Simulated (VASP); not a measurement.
# NdSi (Pm-3m) in VASP: a series of runs

The runs below take NdSi through relaxation of cell and atoms, single point, with PBE.

Everything below comes from runs of VASP 6.6.1. Logs are shortened: lines on timing, memory, paths and dates and some standing lists are left out, and cuts for length are marked.

## Step 1: The cell of the first run

It takes space group Pm-3m (No. 221, cubic). The conventional cell has a = 3.551 Å, b = 3.551 Å, c = 3.551 Å, α = 90.00°, β = 90.00°, γ = 90.00°. Within 4.0 Å of Nd (site symmetry m-3m) lie 8 Si at 3.08 Å and 6 Nd at 3.55 Å. Within 4.0 Å of Si (site symmetry m-3m) lie 8 Nd at 3.08 Å and 6 Si at 3.55 Å.

The cell was generated, and may not be a known phase.

## Step 2: Relaxation of cell and atoms, PBE

INCAR

```
ALGO     = Normal         # electronic algorithm
EDIFF    = 1E-7           # SCF threshold, eV
EDIFFG   = -0.04          # ionic threshold
ENCUT    = 500            # plane-wave cutoff, eV
GGA      = PE             # functional
GGA_COMPAT= F            
IBRION   = 2              # ionic algorithm
ISIF     = 3              # what is computed and relaxed
ISMEAR   = 0              # smearing method
LASPH    = T              # aspherical terms in the spheres
LCHARG   = F              # write CHGCAR
LMAXMIX  = 6              # l up to which the mixer works
LREAL    = F              # projectors in reciprocal space
LWAVE    = F              # write WAVECAR
NELM     = 200            # most SCF steps
NELMIN   = 4            
NSW      = 90             # ionic steps
PREC     = Accurate       # precision mode
SIGMA    = 0.1            # smearing width, eV
```

KPOINTS

```
k-points
0
Gamma
  6 6 6
```

POSCAR

```
NdSi
1.0
    3.5513006300      0.0000000000      0.0000000000
    0.0000000000      3.5513006300      0.0000000000
    0.0000000000      0.0000000000      3.5513006300
Nd Si
1 1
Direct
    0.0000000000      0.0000000000      0.0000000000
    0.5000000000      0.5000000000      0.5000000000
```

Potentials or basis: VASP PAW PBE potentials, release 64 (Nd_3, Si), 4f in core.

Run with:

```bash
> cat potpaw_PBE.64/Nd_3/POTCAR potpaw_PBE.64/Si/POTCAR > POTCAR
> mpirun -np 1 vasp_std > vasp.out
```

OUTCAR:

```text
EDIFF = 1E-7
   EDIFFG = -0.04
   ENCUT = 500
   GGA = PE
   IBRION = 2
   ISIF = 3
   ISMEAR = 0
   LASPH = T
   LREAL = F
   NELM = 200
   NELMIN = 4
   NSW = 90
   PREC = Accurate

 ion  position               nearest neighbor table
   1  0.000  0.000  0.000-   2 3.08   2 3.08   2 3.08   2 3.08   2 3.08   2 3.08   2 3.08   2 3.08

   2  0.500  0.500  0.500-   1 3.08   1 3.08   1 3.08   1 3.08   1 3.08   1 3.08   1 3.08   1 3.08

  LATTYP: Found a simple cubic cell.
 ALAT       =     3.5513006300

  Lattice vectors:

 A1 = (   3.5513006300,   0.0000000000,   0.0000000000)
 A2 = (   0.0000000000,   3.5513006300,   0.0000000000)
 A3 = (   0.0000000000,   0.0000000000,   3.5513006300)

Analysis of symmetry for initial positions (statically):
=====================================================================
 Subroutine PRICEL returns:
 Original cell was already a primitive cell.

 Routine SETGRP: Setting up the symmetry group for a
 simple cubic supercell.

 Subroutine GETGRP returns: Found 48 space group operations
 (whereof 48 operations were pure point group operations)
 out of a pool of 48 trial point group operations.

The static configuration has the point symmetry O_h .

Analysis of symmetry for dynamics (positions and initial velocities):
=====================================================================
 Subroutine PRICEL returns:
 Original cell was already a primitive cell.

 Routine SETGRP: Setting up the symmetry group for a
 simple cubic supercell.

 Subroutine GETGRP returns: Found 48 space group operations
 (whereof 48 operations were pure point group operations)
 out of a pool of 48 trial point group operations.

The dynamic configuration has the point symmetry O_h .

 Subroutine INISYM returns: Found 48 space group operations
 (whereof 48 operations are pure point group operations),
 and found     1 'primitive' translations

----------------------------------------------------------------------------------------

                                     Primitive cell

  volume of cell :      44.7881

  direct lattice vectors                    reciprocal lattice vectors
     3.551300630  0.000000000  0.000000000     0.281586975  0.000000000  0.000000000
     0.000000000  3.551300630  0.000000000     0.000000000  0.281586975  0.000000000
     0.000000000  0.000000000  3.551300630     0.000000000  0.000000000  0.281586975

  length of vectors
     3.551300630  3.551300630  3.551300630     0.281586975  0.281586975  0.281586975

  position of ions in fractional coordinates (direct lattice)
     0.000000000  0.000000000  0.000000000
     0.500000000  0.500000000  0.500000000

  ion indices of the primitive-cell ions
   primitive index   ion index
                 1           1
                 2           2

----------------------------------------------------------------------------------------

 KPOINTS: k-points

Automatic generation of k-mesh.
 Grid dimensions read from file:
 generate k-points for:    6    6    6

 Generating k-lattice:

  Cartesian coordinates                     Fractional coordinates (reciprocal lattice)
     0.046931162  0.000000000  0.000000000     0.166666667  0.000000000  0.000000000
     0.000000000  0.046931162  0.000000000     0.000000000  0.166666667  0.000000000
     0.000000000  0.000000000  0.046931162     0.000000000  0.000000000  0.166666667

  Length of vectors
     0.046931162  0.046931162  0.046931162

  Shift w.r.t. Gamma in fractional coordinates (k-lattice)
     0.000000000  0.000000000  0.000000000

 Subroutine IBZKPT returns following result:
 ===========================================

 Found     20 irreducible k-points:

 Following reciprocal coordinates:
            Coordinates               Weight
  0.000000  0.000000  0.000000      1.000000
  0.166667  0.000000  0.000000      6.000000
  0.333333  0.000000  0.000000      6.000000
  0.500000  0.000000  0.000000      3.000000
  0.166667  0.166667  0.000000     12.000000
  0.333333  0.166667  0.000000     24.000000
[... 12 lines left out ...]
  0.500000  0.500000  0.333333      6.000000
  0.500000  0.500000  0.500000      1.000000
   k-points           NKPTS =     20   k-points in BZ     NKDIM =     20   number of bands    NBANDS=     11
   number of dos      NEDOS =    301   number of ions     NIONS =      2
   total plane-waves  NPLWV =  21952
   dimension x,y,z NGX =    28 NGY =   28 NGZ =   28
   dimension x,y,z NGXF=    56 NGYF=   56 NGZF=   56
   ions per type =               1   1
   NGX,Y,Z   is equivalent  to a cutoff of  13.11, 13.11, 13.11 a.u.
   NGXF,Y,Z  is equivalent  to a cutoff of  26.22, 26.22, 26.22 a.u.
 SYSTEM =  unknown system
   PREC   = accura    normal or accurate (medium, high low for compatibility)
   ISTART =      0    job   : 0-new  1-cont  2-samecut
   ICHARG =      2    charge: 1-file 2-atom 10-const
   ISPIN  =      1    spin polarized calculation?
   LNONCOLLINEAR =      F non collinear calculations
   LSORBIT =      F    spin-orbit coupling
   LASPH  =      T    aspherical Exc in radial PAW
   ENCUT  =  500.0 eV  36.75 Ry    6.06 a.u.   6.47  6.47  6.47*2*pi/ulx,y,z
   NELM   =    200;   NELMIN=  4; NELMDL= -5     # of ELM steps
   EDIFF  = 0.1E-06   stopping-criterion for ELM
   LREAL  =      F    real-space projection
   EDIFFG = -.4E-01   stopping-criterion for IOM
   NSW    =     90    number of steps for IOM
   IBRION =      2    ionic relax: 0-MD 1-quasi-New 2-CG
   NFREE  =      1    steps in history (QN), initial steepest desc. (CG)
   ISIF   =      3    stress and relaxation
   ISYM   =      2    0-nonsym 1-usesym 2-fastsym
   POTIM  = 0.5000    time-step for ionic-motion
   TEBEG  =    0.0;   TEEND  =   0.0 temperature during run
   PSTRESS=    0.0 pullay stress
   NELECT =      15.0000    total number of electrons
   NUPDOWN=      -1.0000    fix difference up-down
   EMIN   =  10.00;   EMAX   =-10.00  energy-range for DOS
   EFERMI =   0.00;   METHOD = LEGACY
   ISMEAR =     0;   SIGMA  =   0.10  broadening in eV -4-tet -1-fermi 0-gaus
   EFERMI_NEDOS =   21; number of points for ismear=-14 and -15
   IALGO  =     38    algorithm
   IMIX   =      4    mixing-type and parameters
     AMIX     =   0.40;   BMIX     =  1.00
     AMIX_MAG =   1.60;   BMIX_MAG =  1.00
  volume/ion in A,a.u.               =      22.39       151.12
  Fermi-wavevector in a.u.,A,eV,Ry     =   1.136888  2.148407 17.585736  1.292515
  Thomas-Fermi vector in A             =   2.273593
   LORBIT       =      0    0 simple, 1 ext, 2 COOP (PROOUT), +10 PAW based schemes
   GGA     = PE    functional components
   LHFCALC =     F    Hartree Fock is set to
   AEXX    =    0.0000 exact exchange contribution
   IVDW    =     0    specifies the selected vdW correction
   LEPSILON=     F    determine dielectric tensor
   LRPA    =     F    only Hartree local field effects (RPA)
 conjugate gradient relaxation of ions
 non-spin polarized calculation
 Gauss-broadening in eV      SIGMA  =   0.10
  energy-cutoff  :      500.00
  volume of cell :       44.79
 maximum number of plane-waves:      1155
 NGX is ok and might be reduce to    28
   NGX = 13   NGY = 13   NGZ = 13

--------------------------------------- Ionic step        1  -------------------------------------------

 number of electron      15.0000000 magnetization

 Free energy of the ion-electron system (eV)
  ---------------------------------------------------
  ext. energy  EPLUGINS =         0.00000000
  ---------------------------------------------------
  free energy    TOTEN  =       -10.81054701 eV

  energy without entropy =      -10.80242212  energy(sigma->0) =      -10.80648457

------------------------ aborting loop because EDIFF is reached ----------------------------------------

  FORCE on cell =-STRESS in cart. coord.  units (eV):
  Direction    XX          YY          ZZ          XY          YZ          ZX
  --------------------------------------------------------------------------------------
  -------------------------------------------------------------------------------------
  Total        1.8602549      1.8602549      1.8602549     -0.0000000     -0.0000000      0.0000000
  in kB       66.5458099     66.5458099     66.5458099     -0.0000000     -0.0000000      0.0000000
  external PRESSURE =      66.5458099 kB  Pullay stress =       0.0000000 kB

 VOLUME and BASIS-vectors are now :
 -----------------------------------------------------------------------------
  energy-cutoff  :      500.00
  volume of cell :       44.79
      direct lattice vectors                 reciprocal lattice vectors
     3.551300630  0.000000000  0.000000000     0.281586975  0.000000000  0.000000000
     0.000000000  3.551300630  0.000000000     0.000000000  0.281586975  0.000000000
     0.000000000  0.000000000  3.551300630     0.000000000  0.000000000  0.281586975
[... 37 lines left out ...]
 POSITION                                       TOTAL-FORCE (eV/Angst)
 -----------------------------------------------------------------------------------
      0.00000      0.00000      0.00000         0.000000      0.000000      0.000000
      1.85533      1.85533      1.85533        -0.000000     -0.000000      0.000000
 -----------------------------------------------------------------------------------
    total drift:                               -0.000000      0.000000     -0.000000

  FREE ENERGIE OF THE ION-ELECTRON SYSTEM (eV)
  ---------------------------------------------------
  free  energy   TOTEN  =       -10.8626727673 eV

  energy  without entropy=      -10.8542163717  energy(sigma->0) =      -10.85844457

--------------------------------------- Ionic step        3  -------------------------------------------

 number of electron      15.0000000 magnetization

 Free energy of the ion-electron system (eV)
  ---------------------------------------------------
  ext. energy  EPLUGINS =         0.00000000
  ---------------------------------------------------
  free energy    TOTEN  =       -10.88592606 eV

  energy without entropy =      -10.87771270  energy(sigma->0) =      -10.88181938

 E-fermi :   5.3549     XC(G=0): -10.2589

 val. band max:        5.3394707248   @ k =   0.3333   0.0000   0.0000
 cond. band min:       5.4475812284   @ k =   0.5000   0.5000   0.1667
 fundamental gap:      0.1081105036
 Fermi energy:         5.3548716843

 k-point     1 :       0.0000    0.0000    0.0000
  band No.  band energies     occupation
      1     -32.6428      2.00000
      2     -13.5388      2.00000
      3     -13.5388      2.00000
      4     -13.5388      2.00000
      5      -3.5733      2.00000
      6       4.2250      2.00000
      7       4.2250      2.00000
      8       6.8784      0.00000
      9       6.8784      0.00000
     10       6.8784      0.00000
     11       9.2501      0.00000

 k-point     2 :       0.1667    0.0000    0.0000
  band No.  band energies     occupation
      1     -32.6312      2.00000
      2     -13.7210      2.00000
      3     -13.5220      2.00000
      4     -13.5220      2.00000
      5      -3.1940      2.00000
      6       3.7706      2.00000
      7       4.4334      2.00000
      8       6.2187      0.00000
      9       6.2187      0.00000
     10       6.8164      0.00000
     11       9.3869      0.00000
[... 272 lines left out ...]
 POSITION                                       TOTAL-FORCE (eV/Angst)
 -----------------------------------------------------------------------------------
      0.00000      0.00000      0.00000         0.000000      0.000000      0.000000
      1.82569      1.82569      1.82569        -0.000000     -0.000000      0.000000
 -----------------------------------------------------------------------------------
    total drift:                               -0.000000      0.000000     -0.000000

  FREE ENERGIE OF THE ION-ELECTRON SYSTEM (eV)
  ---------------------------------------------------
  free  energy   TOTEN  =       -10.8859260641 eV

  energy  without entropy=      -10.8777126955  energy(sigma->0) =      -10.88181938

 reached required accuracy - stopping structural energy minimisation
```

Run time: 48 s. Hardware: 1 thread of Intel Xeon 8259CL, shared host; peak memory 0.17 GiB.

Results:

```
Free energy                           : -10.8859 eV
Relaxed volume                        : 24.34 Å³/atom
Relaxed cell                          : a = 3.651 Å, b = 3.651 Å, c = 3.651 Å, α = 90.00°, β = 90.00°, γ = 90.00°
Space group after relaxing (to 0.1 Å) : Pm-3m (No. 221)
Energy gained by relaxing             : 37.7 meV/atom
Ionic steps                           : 3
Pressure after relaxing               : 0.0 GPa
Band gap on the k mesh                : zero (an odd number of electrons rules out a gap without spin polarisation)
```

The path:
| step | energy change (eV) | largest force (eV/Å) | pressure (GPa) | volume (Å³) |
| --- | --- | --- | --- | --- |
| 1 | 0.0000 | 0.0000 | 6.65 | 44.79 |
| 2 | -0.0521 | 0.0000 | -2.97 | 51.09 |
| 3 | -0.0754 | 0.0000 | 0.00 | 48.68 |

Final structure:
```
CELL_PARAMETERS angstrom
3.65138 0.00000 0.00000
0.00000 3.65138 0.00000
0.00000 0.00000 3.65138
ATOMIC_POSITIONS crystal
Nd 0.00000 0.00000 0.00000
Si 0.50000 0.50000 0.50000
```

Caveat: spin-orbit coupling is left out, which moves the levels of the heavy elements; the 4f electrons are frozen in the core, so they carry no moment and show no levels; an odd number of electrons without spin polarisation forces a metal; a magnetic or distorted state may lie lower. Spin polarisation is off, so any magnetic state and its effect on volume and gap are missing.

## Step 3: Single point, PBE

This run uses another cell than the first one, of 24.36 Å³/atom.

INCAR

```
PREC = Accurate
ENCUT = 500
EDIFF = 1E-6
ISMEAR = 0
SIGMA = 0.1
LREAL = F
LASPH = T
NELM = 200
ALGO = Normal
ISIF = 2
LWAVE = F
LCHARG = F
GGA = PE
NBANDS = 14
GGA_COMPAT = F
LMAXMIX = 6
```

KPOINTS

```
Automatic mesh
0
Gamma
  16 16 16
```

POSCAR

```
NdSi
1.0
    3.6523529496      0.0000000000      0.0000000000
    0.0000000000      3.6523529496      0.0000000000
    0.0000000000      0.0000000000      3.6523529496
Nd Si
1 1
Direct
    0.0000000000      0.0000000000      0.0000000000
    0.5000000000      0.5000000000      0.5000000000
```

Potentials or basis: VASP PAW PBE potentials, release 64 (Nd_3, Si), 4f in core.

Run with:

```bash
> cat potpaw_PBE.64/Nd_3/POTCAR potpaw_PBE.64/Si/POTCAR > POTCAR
> mpirun -np 1 vasp_std > vasp.out
```

OUTCAR:

```text
PREC = Accurate
   ENCUT = 500
   EDIFF = 1E-6
   ISMEAR = 0
   LREAL = F
   LASPH = T
   NELM = 200
   ISIF = 2
   GGA = PE

 ion  position               nearest neighbor table
   1  0.000  0.000  0.000-   2 3.16   2 3.16   2 3.16   2 3.16   2 3.16   2 3.16   2 3.16   2 3.16

   2  0.500  0.500  0.500-   1 3.16   1 3.16   1 3.16   1 3.16   1 3.16   1 3.16   1 3.16   1 3.16

  LATTYP: Found a simple cubic cell.
 ALAT       =     3.6523529496

  Lattice vectors:

[... 593 lines left out ...]

 [... further k-points ...]

------------------------ aborting loop because EDIFF is reached ----------------------------------------

  FORCE on cell =-STRESS in cart. coord.  units (eV):
  Direction    XX          YY          ZZ          XY          YZ          ZX
  --------------------------------------------------------------------------------------
  -------------------------------------------------------------------------------------
  Total        0.0210579      0.0210579      0.0210579     -0.0000000     -0.0000000      0.0000000
  in kB        0.6924802      0.6924802      0.6924802     -0.0000000     -0.0000000      0.0000000
  external PRESSURE =       0.6924802 kB  Pullay stress =       0.0000000 kB

 VOLUME and BASIS-vectors are now :
 -----------------------------------------------------------------------------
  energy-cutoff  :      500.00
  volume of cell :       48.72
      direct lattice vectors                 reciprocal lattice vectors
     3.652352950  0.000000000  0.000000000     0.273796102  0.000000000  0.000000000
     0.000000000  3.652352950  0.000000000     0.000000000  0.273796102  0.000000000
     0.000000000  0.000000000  3.652352950     0.000000000  0.000000000  0.273796102

 POSITION                                       TOTAL-FORCE (eV/Angst)
 -----------------------------------------------------------------------------------
      0.00000      0.00000      0.00000         0.000000      0.000000      0.000000
      1.82618      1.82618      1.82618         0.000000      0.000000      0.000000
 -----------------------------------------------------------------------------------
    total drift:                               -0.000000      0.000000     -0.000000

  FREE ENERGIE OF THE ION-ELECTRON SYSTEM (eV)
  ---------------------------------------------------
  free  energy   TOTEN  =       -10.8644836741 eV

  energy  without entropy=      -10.8508768246  energy(sigma->0) =      -10.85768025
```

Wall time 1.9 min (1 thread of Intel Xeon 8259CL, shared host); peak memory 0.25 GiB.

Results:

```
Free energy            : -10.8645 eV
Pressure               : 0.1 GPa
Band gap on the k mesh : zero (an odd number of electrons rules out a gap without spin polarisation)
```

Levels at points of the mesh, in eV from the Fermi level:
```tsv
k point	band 5	band 6	band 7	band 8	band 9	band 10	band 11	band 12
(0.00, 0.00, 0.00)	-8.96	-1.16	-1.16	1.49	1.49	1.49	3.87	3.87
(0.50, 0.00, 0.00)	-6.89	-4.35	-0.39	-0.39	-0.09	4.49	4.62	5.37
(0.50, 0.50, 0.00)	-7.27	-1.66	-1.66	-0.64	1.74	1.74	2.40	3.51
(0.50, 0.50, 0.50)	-5.38	-3.69	-3.69	-3.69	4.79	4.79	4.79	6.23
```

Caveat: spin-orbit coupling is left out, which moves the levels of the heavy elements; the 4f electrons are frozen in the core, so they carry no moment and show no levels; an odd number of electrons without spin polarisation forces a metal; a magnetic or distorted state may lie lower.

## Step 4: Single point, PBE

This run uses another cell than the first one, of 24.36 Å³/atom.

INCAR

```
SYSTEM = NdSi
PREC     = Accurate       ! precision mode
ENCUT    = 500            ! plane-wave cutoff, eV
EDIFF    = 1E-6           ! SCF threshold, eV
ISMEAR   = 0              ! smearing method
SIGMA    = 0.1            ! smearing width, eV
LREAL    = .FALSE.        ! projectors in reciprocal space
LASPH    = .TRUE.         ! aspherical terms in the spheres
NELM     = 200            ! most SCF steps
ALGO     = Normal         ! electronic algorithm
ISIF     = 2              ! what is computed and relaxed
LWAVE    = .FALSE.        ! write WAVECAR
LCHARG   = .FALSE.        ! write CHGCAR
GGA      = PE             ! functional
NBANDS   = 14             ! bands
GGA_COMPAT= .FALSE.      
LMAXMIX  = 6              ! l up to which the mixer works
```

KPOINTS

```
regular mesh
0
G
  16 16 16
  0 0 0
```

POSCAR is that of step 3.

Run with:

```bash
> cat potpaw_PBE.64/Nd_3/POTCAR potpaw_PBE.64/Si/POTCAR > POTCAR
> mpirun -np 1 vasp_std > vasp.out
```

Run time: 2.1 min. Hardware: 1 thread of Intel Xeon 8259CL, shared host; peak memory 0.24 GiB.

The run converged. Its results:

| Quantity | Value |
| --- | --- |
| Free energy | -10.8645 eV |
| Pressure | 0.1 GPa |
| Band gap on the k mesh | zero (an odd number of electrons rules out a gap without spin polarisation) |

Levels at points of the mesh, in eV from the Fermi level:
```
           k point  band 4  band 5  band 6  band 7  band 8  band 9  band 10  band 11  band 12  band 13
(0.00, 0.00, 0.00)  -18.92   -8.96   -1.16   -1.16    1.49    1.49     1.49     3.87     3.87     3.87
(0.50, 0.00, 0.00)  -18.85   -6.89   -4.35   -0.39   -0.39   -0.09     4.49     4.62     5.37     6.95
(0.50, 0.50, 0.00)  -18.79   -7.27   -1.66   -1.66   -0.64    1.74     1.74     2.40     3.51     6.03
(0.50, 0.50, 0.50)  -19.36   -5.38   -3.69   -3.69   -3.69    4.79     4.79     4.79     6.23     6.23
```

Caveat: spin-orbit coupling is left out, which moves the levels of the heavy elements; the 4f electrons are frozen in the core, so they carry no moment and show no levels; an odd number of electrons without spin polarisation forces a metal; a magnetic or distorted state may lie lower.

(Part 1 of 2 ends here.)

The gap in the log of VASP goes by the Fermi energy; the results here count the filled bands.